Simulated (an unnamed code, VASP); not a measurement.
# Cross-check of NbB2 between VASP and the unnamed code

Aim: how closely do two programs agree when they are given the same cell, functional and k mesh? The cell comes out of the VASP series on this material, whose earlier steps may have relaxed, scaled or displaced it; both programs get it as it stands.

Program: the unnamed code. Level of theory: plane waves, with VASP 6.6.1 beside it; relaxation of cell and atoms at LDA. Results are calculated unless marked as measured.

## Step 1: Set-up

The structure is hexagonal, space group P6/mmm (No. 191). Conventional cell: a = 3.075 Å, b = 3.075 Å, c = 3.273 Å, α = 90.00°, β = 90.00°, γ = 120.00°. Nearest to Nb lie 12 B at 2.41 Å. B has 3 B at 1.78 Å and 6 Nb at 2.41 Å nearest. Farther neighbours are not listed.

## Step 2: unnamed code: relaxation of cell and atoms, LDA

The unnamed code runs on its default PAW (the set named soft_2) files.

The relaxed volume is the usual yardstick between codes: its relative difference is about their pressure difference at one cell divided by the bulk modulus.

File input.yaml:

```yaml
crystal:
  lattice:
    - [3.0753828845, 0.0, 0.0]
    - [-1.5376914422, 2.6633597044, 0.0]
    - [0.0, 0.0, 3.2729721547]
  atoms:
    - { symbol: Nb, position: [0.0, 0.0, 0.0] }
    - { symbol: B, position: [0.6666666667, 0.3333333333, 0.5] }
    - { symbol: B, position: [0.3333333333, 0.6666666667, 0.5] }
hamiltonian:
  xc: lda
  pseudopotentials: { kind: paw }
kpoints:
  mp_grid: { grid: [14, 14, 12] }
scf:
  occupations: { method: methfessel_paxton, width: 0.15 }
relax:
  f_tol: 0.01
  max_steps: 60
  cell: { stress_tol: 0.05 }
output:
  forces: true
  stress: true
  write_density: true
  write_potential: true
  elf: true
  volumetric_format: npy
```

Launch:

```console
$ dft run input.yaml --threads 4 --pin off --max-ram 9216MiB --backend cpu --events-out ev --progress --plain --runs-dir out
```

Numbers of over 12 decimals in the logs are rounded to 6 here.

The log of the run:

```text
Engine: dft, aarch64-unknown-linux-gnu
Pseudopotentials: kind: paw
Pseudopotential: Nb, paw, valence charge 13, recommended cutoff 420 eV (normal), Nb.paw
Pseudopotential: B, paw, valence charge 3, recommended cutoff 420 eV (normal), B.paw
Functional definition: SPW92
  exchange = slater_x
  correlation = pw_c
Crystal: 3 atoms, lattice volume = 26.808 Å³
Basis set: ecut = 420 eV, 551 PW (Γ)
Bands: 14, of which v1, the nominal top of the filled ones, is band 10 counted from 1 (9 counted from 0)
Symmetry: 24 space group operations
Space group: P6/mmm (ITA 191), of the structure as read, at distance tolerance 3.0e-5 Å
k-points: 168 of 2352
Non-local potential: Nb, projectors of the file, l = 0: 3, l = 1: 2, l = 2: 2, l = 3: 1
Non-local potential: B, projectors of the file, l = 0: 2, l = 1: 2, l = 2: 1
PAW form: soft (Blöchl's): semilocal exchange-correlation on the pseudo side does not see the compensation charge
PAW frozen core: Nb, regenerated for the run's functional, and the local potential with it (the file was generated under x = pbe(κ = 0.804, μ = 0.219515), c = pbe(β = 0.066725))
PAW frozen core: B, regenerated for the run's functional, and the local potential with it (the file was generated under x = pbe(κ = 0.804, μ = 0.219515), c = pbe(β = 0.066725))
PAW one-centre angular grid: Nb, 590 points (default); XC on 64 Gauss nodes
PAW one-centre angular grid: B, 110 points (default); XC on 64 Gauss nodes
Initial density: superposition of atomic densities (neutral atoms: chi_scale 0, normalization atom), corrected by the library's trained network
Initial wavefunctions: pseudopotential atomic-orbital guess
Functional: x = slater, c = lda
SCF iter   1: F=—  HF=-4744.498971 eV  |F-HF|=—  |Δ(HF+E_count)|=         —  Δρ=5.96e-3  dr2=5.54e-3  ethr=1.77e-3  ⟨swp⟩=5.1  Hψ=12411  notcnv=0
preconditioner: auto → none  [metal: Δε(μ)=0.019 eV  Ē_g=9.534 eV  σ=0.150 eV  W_gap=0.11  n_scr=8 (ndim 8)  ℏωp=23.8 eV  f_vac=0.000  D(μ)=0.95/eV (n_scr^D=8)  sad-step TF]
SCF iter   2: F=—  HF=-4744.498014 eV  |F-HF|=—  |Δ(HF+E_count)|=   9.57e-4  S|Δr|=    0.00e0  Δρ=3.65e-3  dr2=2.82e-3  ethr=2.92e-5  ⟨swp⟩=1.2  Hψ=3803  notcnv=0
SCF iter   3: F=—  HF=-4744.497367 eV  |F-HF|=—  |Δ(HF+E_count)|=   6.47e-4  S|Δr|=    0.00e0  Δρ=5.83e-4  dr2=3.36e-5  ethr=1.48e-5  ⟨swp⟩=3.0  Hψ=3935  notcnv=0
SCF iter   4: F=—  HF=-4744.497355 eV  |F-HF|=—  |Δ(HF+E_count)|=   1.17e-5  S|Δr|=    0.00e0  Δρ=1.35e-4  dr2=4.99e-6  ethr=1.77e-7  ⟨swp⟩=2.0  Hψ=3884  notcnv=0
SCF iter   5: F=-4744.497354 eV  HF=-4744.497354 eV  |F-HF|=3.39e-8  |Δ(HF+E_count)|=   1.70e-6  S|Δr|=    0.00e0  Δρ=1.62e-5  dr2=4.25e-8  ethr=5.26e-10  ⟨swp⟩=6.2  Hψ=14189  notcnv=0
SCF 1 converged in 5 iterations: F = -4744.497354 eV  dr2 = 4.25e-8
  greatest PAW one-centre occupation: 0.997 electrons in one spin orbital (limit 2), on the Nb atom at site 0 (counted from 0), in its partial waves of l = 0
relax step   1: F+E_penalty+E_count = -4744.49735365 eV  Δ(F+E_penalty+E_count) = +0.000e0 eV  max|allowed force component| = 9.869e-17 eV/Å  Δτ_max = 0.0000 Å  P = -0.014 GPa  Ω = 26.808 Å³  (5 SCF iters, dr2 threshold 1.00e-7 eV, accepted)
[...]
relax step   2: F+E_penalty+E_count = -4744.49735762 eV  Δ(F+E_penalty+E_count) = -3.968e-6 eV  max|allowed force component| = 3.362e-16 eV/Å  Δτ_max = 0.0000 Å  P = -0.030 GPa  Ω = 26.811 Å³  energy of the carried Pulay correction = -2.071e-6 eV  (3 SCF iters, dr2 threshold 2.98e-8 eV, accepted)
[...]
relax step   3: F+E_penalty+E_count = -4744.49735717 eV  Δ(F+E_penalty+E_count) = +4.439e-7 eV  max|allowed force component| = 1.789e-16 eV/Å  Δτ_max = 0.0000 Å  P = -0.029 GPa  Ω = 26.811 Å³  stress off target by 3.38e-2 GPa  SCF on the basis re-selected at this cell (its energy is not comparable with the rows above)  (3 SCF iters)
basis re-selected at this cell: Δ(F+E_penalty+E_count) = +4.439e-7 eV, ΔP = +0.001 GPa vs the last step (what re-selecting the basis moved, of the pressure what is left beyond the Pulay correction that the steps carried, after the strain that the cell walked since its last selection, with what the two solves' SCF thresholds leave and, on support functions, any second-order correction that the steps lacked; it is no m [...]
SCF converged after 3 iterations
Stability not checked: this state was not tested for a lower state beside it, because cold or Methfessel-Paxton smearing, or corrected tetrahedra, fill the levels in a way that the test cannot read (fill_not_monotonic; see scf.lower_state_search)
Free energy (F): -4744.497357 eV
Harris-Foulkes:  -4744.497357 eV  (|F-HF|=2.36e-11)
Internal energy: -4744.497444 eV  (E = F + TS)
E sigma→0 (E₀):  -4744.497379 eV
Entropy (-TS):   0.000087 eV (0.029 meV/atom)
Fermi energy:    18.818022 eV
--- Per-component energies (eV) ---
  E_band       = -11.808463
  E_kinetic    = 501.549316
  E_local      = -695.564073  (includes V_loc(G=0)·N_el)
  E_nonlocal   = 146.548831
  E_hartree    = 223.339673
  E_xc         = -242.384571
  E_vxc        = -293.985914  (∫ρ·V_xc dr)
  E_paw        = -3110.283888  (= ΣΔE_a)
  E_vpaw       = -117.035898  (= ΣTr[D̂ρ^β])
  E_aug_tail   = 0.000001  (compensation charges beyond the density's cutoff)
  E_ewald      = -1568.220097
  E_core_change = 0.517363  (= ΣΔE_core)
  E_smearing   = 0.000087  (= −TS)
  E_closure    = 0.000000  (closes the sum)
  Σ components = -4744.497357   (vs F -4744.497357, Δ=0.00e0)
--- Forces (eV/Å), atoms counted from 1 ---
  atom   1  Nb     0.00000000     0.00000000     0.00000000
  atom   2  B      0.00000000     0.00000000    -0.00000000
  atom   3  B     -0.00000000    -0.00000000     0.00000000
  max |Σ_I F_I| component: 1.85e-16 eV/Å
--- Stress (GPa, compression-positive) ---
       -0.033819      -0.000000      -0.000000
        0.000000      -0.033819      -0.000000
       -0.000000      -0.000000      -0.020690
  P = ⅓ Tr σ = -0.0294 GPa (-0.294 kbar)
--- Band table (eV; the first three rows and the last of 168) ---
  k-point 0: bands = [... 6 lower, 14.3658, 14.4279, 15.7070, 20.1525, 20.1525, 22.0744, 22.0744, 23.1640]
  k-point 1: bands = [... 6 lower, 14.4461, 14.4461, 16.1041, 19.6851, 19.6851, 21.8167, 21.8167, 23.3515]
  k-point 2: bands = [... 6 lower, 14.6857, 14.6857, 16.8319, 18.8417, 18.8417, 21.1337, 21.1337, 23.2895]
  k-point 167: bands = [... 6 lower, 12.6254, 14.2664, 14.6097, 21.1709, 23.5013, 23.6067, 23.9176, 24.5555]
--- Relaxed structure (2 steps of the walk, 2 accepted, 1 SCFs on fresh bases) ---
  F+E_penalty+E_count = -4744.49735717 eV   max|allowed force component| = 1.789e-16 eV/Å   (the final SCF, on the basis selected at the relaxed cell)
  cell:  # Å, volume = 26.8106 Å³
    - [3.074875, -2.8862800633238452e-11, 0]
    - [-1.537437, 2.662920, 0]
    - [0, 0, 3.274323]
  atoms:
    - { symbol: Nb, position: [0, 0, 0] }
    - { symbol: B, position: [0.666667, 0.333333, 0.5] }
    - { symbol: B, position: [0.333333, 0.666667, 0.5] }
```

It took 2.7 s on 4 threads of Arm Neoverse V2, shared host; peak memory 0.37 GiB; 8.3 s of CPU time.

## Step 3: VASP: relaxation of cell and atoms, LDA

The same cell, functional (in two slightly different forms), mesh and smearing now go to VASP, with its own data sets and cutoff.

Lines of VASP's logs that name or quote its potential files are left out.

File INCAR:

```
SYSTEM = NbB2
PREC = Accurate
ENCUT = 450
EDIFF = 1E-06
NELM = 100
ISMEAR = 1
SIGMA = 0.15
LREAL = .FALSE.
ALGO = Normal
GGA = CA
NBANDS = 15
LORBIT = 11
LWAVE = .FALSE.
LCHARG = .FALSE.
KPAR = 4
IBRION = 2
NSW = 50
ISIF = 3
EDIFFG = -0.006
```

File POSCAR:

```
NbB2
1.0
    3.0753828845      0.0000000000      0.0000000000
   -1.5376914422      2.6633597044      0.0000000000
    0.0000000000      0.0000000000      3.2729721547
Nb B
1 2
Direct
    0.0000000000      0.0000000000      0.0000000000
    0.6666666667      0.3333333333      0.5000000000
    0.3333333333      0.6666666667      0.5000000000
```

File KPOINTS:

```
Automatic mesh
0
Gamma
14 14 12
0 0 0
```

Potentials, in the order of the species: Nb_sv and B (LDA family, release 64).

Launch:

```console
$ mpirun -np 4 vasp_std
```

The log of the run:

```text
[banner, memory and clock lines left out]
running    4 mpi-ranks, on    1 nodes
 distrk:  each k-point on    1 cores,    4 groups
 distr:  one band on    1 cores,    1 groups

 POSCAR found type information on POSCAR NbB
 POSCAR found :  2 types and       3 ions
 LDA part: xc-table for (Slater(with rela. corr.)+CA(PZ))
 , standard interpolation
 POSCAR, INCAR and KPOINTS ok, starting setup
 FFT: planning ... GRIDC
 FFT: planning ... GRID_SOFT
 FFT: planning ... GRID
 WAVECAR not read
 entering main loop
       N       E                     dE             d eps       ncg     rms          rms(c)
DAV:   1     0.130992097636E+03    0.13099E+03   -0.91681E+03  5048   0.112E+03
DAV:   2    -0.258288635049E+02   -0.15682E+03   -0.15181E+03  6314   0.411E+02
DAV:   3    -0.317854501696E+02   -0.59566E+01   -0.58655E+01  7996   0.686E+01
DAV:   4    -0.320256218565E+02   -0.24017E+00   -0.23989E+00  6854   0.124E+01
DAV:   5    -0.320319430843E+02   -0.63212E-02   -0.63202E-02  8121   0.191E+00    0.122E+01
DAV:   6    -0.285424942108E+02    0.34894E+01   -0.13854E+01  8605   0.294E+01    0.283E+00
DAV:   7    -0.285565430889E+02   -0.14049E-01   -0.44741E-01  6007   0.635E+00    0.199E+00
DAV:   8    -0.285540596256E+02    0.24835E-02   -0.75552E-02  9522   0.232E+00    0.338E-01
DAV:   9    -0.285534100365E+02    0.64959E-03   -0.44910E-03  7548   0.705E-01    0.117E-01
DAV:  10    -0.285532952763E+02    0.11476E-03   -0.70875E-04  7196   0.263E-01    0.250E-02
DAV:  11    -0.285532871126E+02    0.81638E-05   -0.50197E-05  7582   0.786E-02    0.117E-02
DAV:  12    -0.285532867952E+02    0.31734E-06   -0.12540E-06  5248   0.111E-02
   1 F= -.28553287E+02 E0= -.28553313E+02  d E =-.285533E+02
 curvature:   0.00 expect dE= 0.000E+00 dE for cont linesearch  0.000E+00
 trial: gam= 0.00000 g(F)=  0.111E-48 g(S)=  0.139E-05 ort = 0.000E+00 (trialstep = 0.100E+01)
 search vector abs. value=  0.139E-05
 reached required accuracy - stopping structural energy minimisation
```

OUTCAR, selected parts (step 3):

```text
ion  position               nearest neighbor table
   1  0.000  0.000  0.000-   2 2.41   3 2.41   2 2.41   3 2.41   2 2.41   2 2.41   3 2.41   3 2.41
                             2 2.41   2 2.41   3 2.41   3 2.41
   2  0.667  0.333  0.500-   3 1.78   3 1.78   3 1.78   1 2.41   1 2.41   1 2.41   1 2.41   1 2.41
                             1 2.41
   3  0.333  0.667  0.500-   2 1.78   2 1.78   2 1.78   1 2.41   1 2.41   1 2.41   1 2.41   1 2.41
                             1 2.41

  LATTYP: Found a hexagonal cell.
 ALAT       =     3.0753828845
 C/A-ratio  =     1.0642486733

 Subroutine GETGRP returns: Found 24 space group operations
 (whereof 24 operations were pure point group operations)

The static configuration has the point symmetry D_6h.

 Found    168 irreducible k-points:

   k-points           NKPTS =    168   k-points in BZ     NKDIM =    168   number of bands    NBANDS=     15

   dimension x,y,z NGX =    24 NGY =   24 NGZ =   24
   dimension x,y,z NGXF=    48 NGYF=   48 NGZF=   48

   ENCUT  =  450.0 eV  33.07 Ry    5.75 a.u.   5.32  5.32  5.66*2*pi/ulx,y,z

   NELECT =      19.0000    total number of electrons

 k-points in reciprocal lattice and weights: Automatic mesh
   0.00000000  0.00000000  0.00000000       0.000
   0.07142857  0.00000000  0.00000000       0.003
   0.14285714  0.00000000  0.00000000       0.003
   0.21428571  0.00000000  0.00000000       0.003
   0.28571429  0.00000000  0.00000000       0.003
   0.35714286  0.00000000  0.00000000       0.003
   0.42857143  0.00000000  0.00000000       0.003
   0.50000000 -0.00000000  0.00000000       0.001
   0.07142857  0.07142857  0.00000000       0.003
[...]
0.28571429  0.28571429  0.50000000       0.003
   0.35714286  0.28571429  0.50000000       0.003

 average (electrostatic) potential at core
       1 -76.1471       2 -25.6187       3 -25.6187

 E-fermi :  12.9201

 k-point     1 :       0.0000    0.0000    0.0000
  band No.  band energies     occupation
    ...
      5      -1.3903      2.00000
      6       8.4654      2.00000
      7       8.4654      2.00000
      8       8.5294      2.00000
      9       9.8186      2.00000
     10      14.2535     -0.00000
     11      14.2535     -0.00000
     12      16.1860      0.00000
     13      16.1860      0.00000
     14      17.2660      0.00000
    ...

 k-point     2 :       0.0714    0.0000    0.0000
  band No.  band energies     occupation
    ...
      5      -1.2828      2.00000
      6       8.2040      2.00000
      7       8.5003      2.00000
      8       8.6124      2.00000
      9       9.6269      2.00000
     10      14.1992     -0.00000
     11      14.5272     -0.00000
     12      15.4751     -0.00000
     13      15.6318     -0.00000
     14      17.8436      0.00000
    ...

 k-point     3 :       0.1429    0.0000    0.0000
  band No.  band energies     occupation
    ...
      5      -0.9700      2.00000
      6       7.5359      2.00000
      7       8.5833      2.00000
      8       8.8157      2.00000
      9       9.1823      2.00000
     10      14.0518     -0.00000
     11      14.5316     -0.00000
     12      15.0349     -0.00000
     13      15.1488     -0.00000
     14      18.5983      0.00000
    ...

  Total       -0.0061632     -0.0061632     -0.0032386     -0.0000000      0.0000000      0.0000000
  in kB       -0.3683371     -0.3683371     -0.1935531     -0.0000000      0.0000000      0.0000000
  external PRESSURE =      -0.3100758 kB  Pullay stress =       0.0000000 kB

  energy-cutoff  :      450.00
  volume of cell :       26.81
      direct lattice vectors                 reciprocal lattice vectors
     3.075382885  0.000000000  0.000000000     0.325162764  0.187732809  0.000000000
    -1.537691442  2.663359704  0.000000000     0.000000000  0.375465619  0.000000000
     0.000000000  0.000000000  3.272972155     0.000000000  0.000000000  0.305532694

 POSITION                                       TOTAL-FORCE (eV/Angst)
 -----------------------------------------------------------------------------------
      0.00000      0.00000      0.00000        -0.000000     -0.000000      0.000000
      1.53769      0.88779      1.63649        -0.000000     -0.000000      0.000000
     -0.00000      1.77557      1.63649         0.000000      0.000000      0.000000
 -----------------------------------------------------------------------------------
    total drift:                               -0.000000      0.000000      0.000000

  FREE ENERGIE OF THE ION-ELECTRON SYSTEM (eV)
  ---------------------------------------------------
  free  energy   TOTEN  =       -28.5532867952 eV

  energy  without entropy=      -28.5533660939  energy(sigma->0) =      -28.55331323

 reached required accuracy - stopping structural energy minimisation

 total charge
# of ion       s       p       d       tot
------------------------------------------
    1        2.157   6.064   2.627  10.848
    2        0.669   1.335   0.000   2.004
    3        0.669   1.335   0.000   2.004
--------------------------------------------------
tot          3.495   8.733   2.627  14.856

[... 3 further parts left out ...]
```

CONTCAR:

```
NbB2
   1.00000000000000
     3.0753828845000002    0.0000000000000000    0.0000000000000000
    -1.5376914422000001    2.6633597043999999    0.0000000000000000
     0.0000000000000000    0.0000000000000000    3.2729721547000001
  Nb              B
     1     2
Direct
     0.0000000000000000    0.0000000000000000    0.0000000000000000
     0.6666666667000030    0.3333333332999970    0.5000000000000000
     0.3333333332999970    0.6666666667000030    0.5000000000000000
```

This run has no spin polarisation. Its electron count is odd, so without a moment it is a metal by construction.

## Step 4: Comparison

Known differences besides the PAW data sets themselves: the two LDA forms differ slightly; both relaxations stop at a tolerance, which leaves soft axes loose, and VASP keeps its plane-wave basis; the cutoff is 420 eV in the unnamed code and 450 eV in VASP; the unnamed code makes its cores anew for this functional, VASP keeps those of its LDA data sets; the unnamed code adds a Pulay correction to the stress that steers its cell, VASP none. Total energies have different zeros and are not compared.

Compared:

```tsv
quantity	unnamed code	VASP	difference
volume (Å³)	26.81	26.81	+0.01 %
edge a after relaxation, in the typed setting (Å)	3.075	3.075	-0.02 %
edge c after relaxation, in the typed setting (Å)	3.274	3.273	+0.04 %
```

The walks stopped with -0.03 GPa left in the unnamed code and -0.03 GPa in VASP; each walk ends within a tolerance, so the volume difference is uncertain by about these residues over the bulk modulus, most in soft cells.

## Step 5: Results

| Property | Result |
| --- | --- |
| difference in edge c after relaxation, in the typed setting (relaxation of cell and atoms, LDA) | 0.040 % |

What this shows: The difference in edge c after relaxation, in the typed setting is 0.040 % (relaxation of cell and atoms, LDA), within the 1.2 % picked in this series as the mark of a large difference, as far as the stopping tolerances let one tell. How closely two codes agree says nothing of how well the functional describes the real material.

[Lines on the potential files, build, host, timing and source positions are cut from VASP's logs without a mark.]

[Logs are printed without paths, hosts, clocks, repeated set-up lines and the standing remarks that a program may print on its own settings, such as how far it seeks lower states.]

[Hosts, paths, dates, database ids (printed as entryN), source tags and the programs' standing remarks are cut or masked in the printed files.]
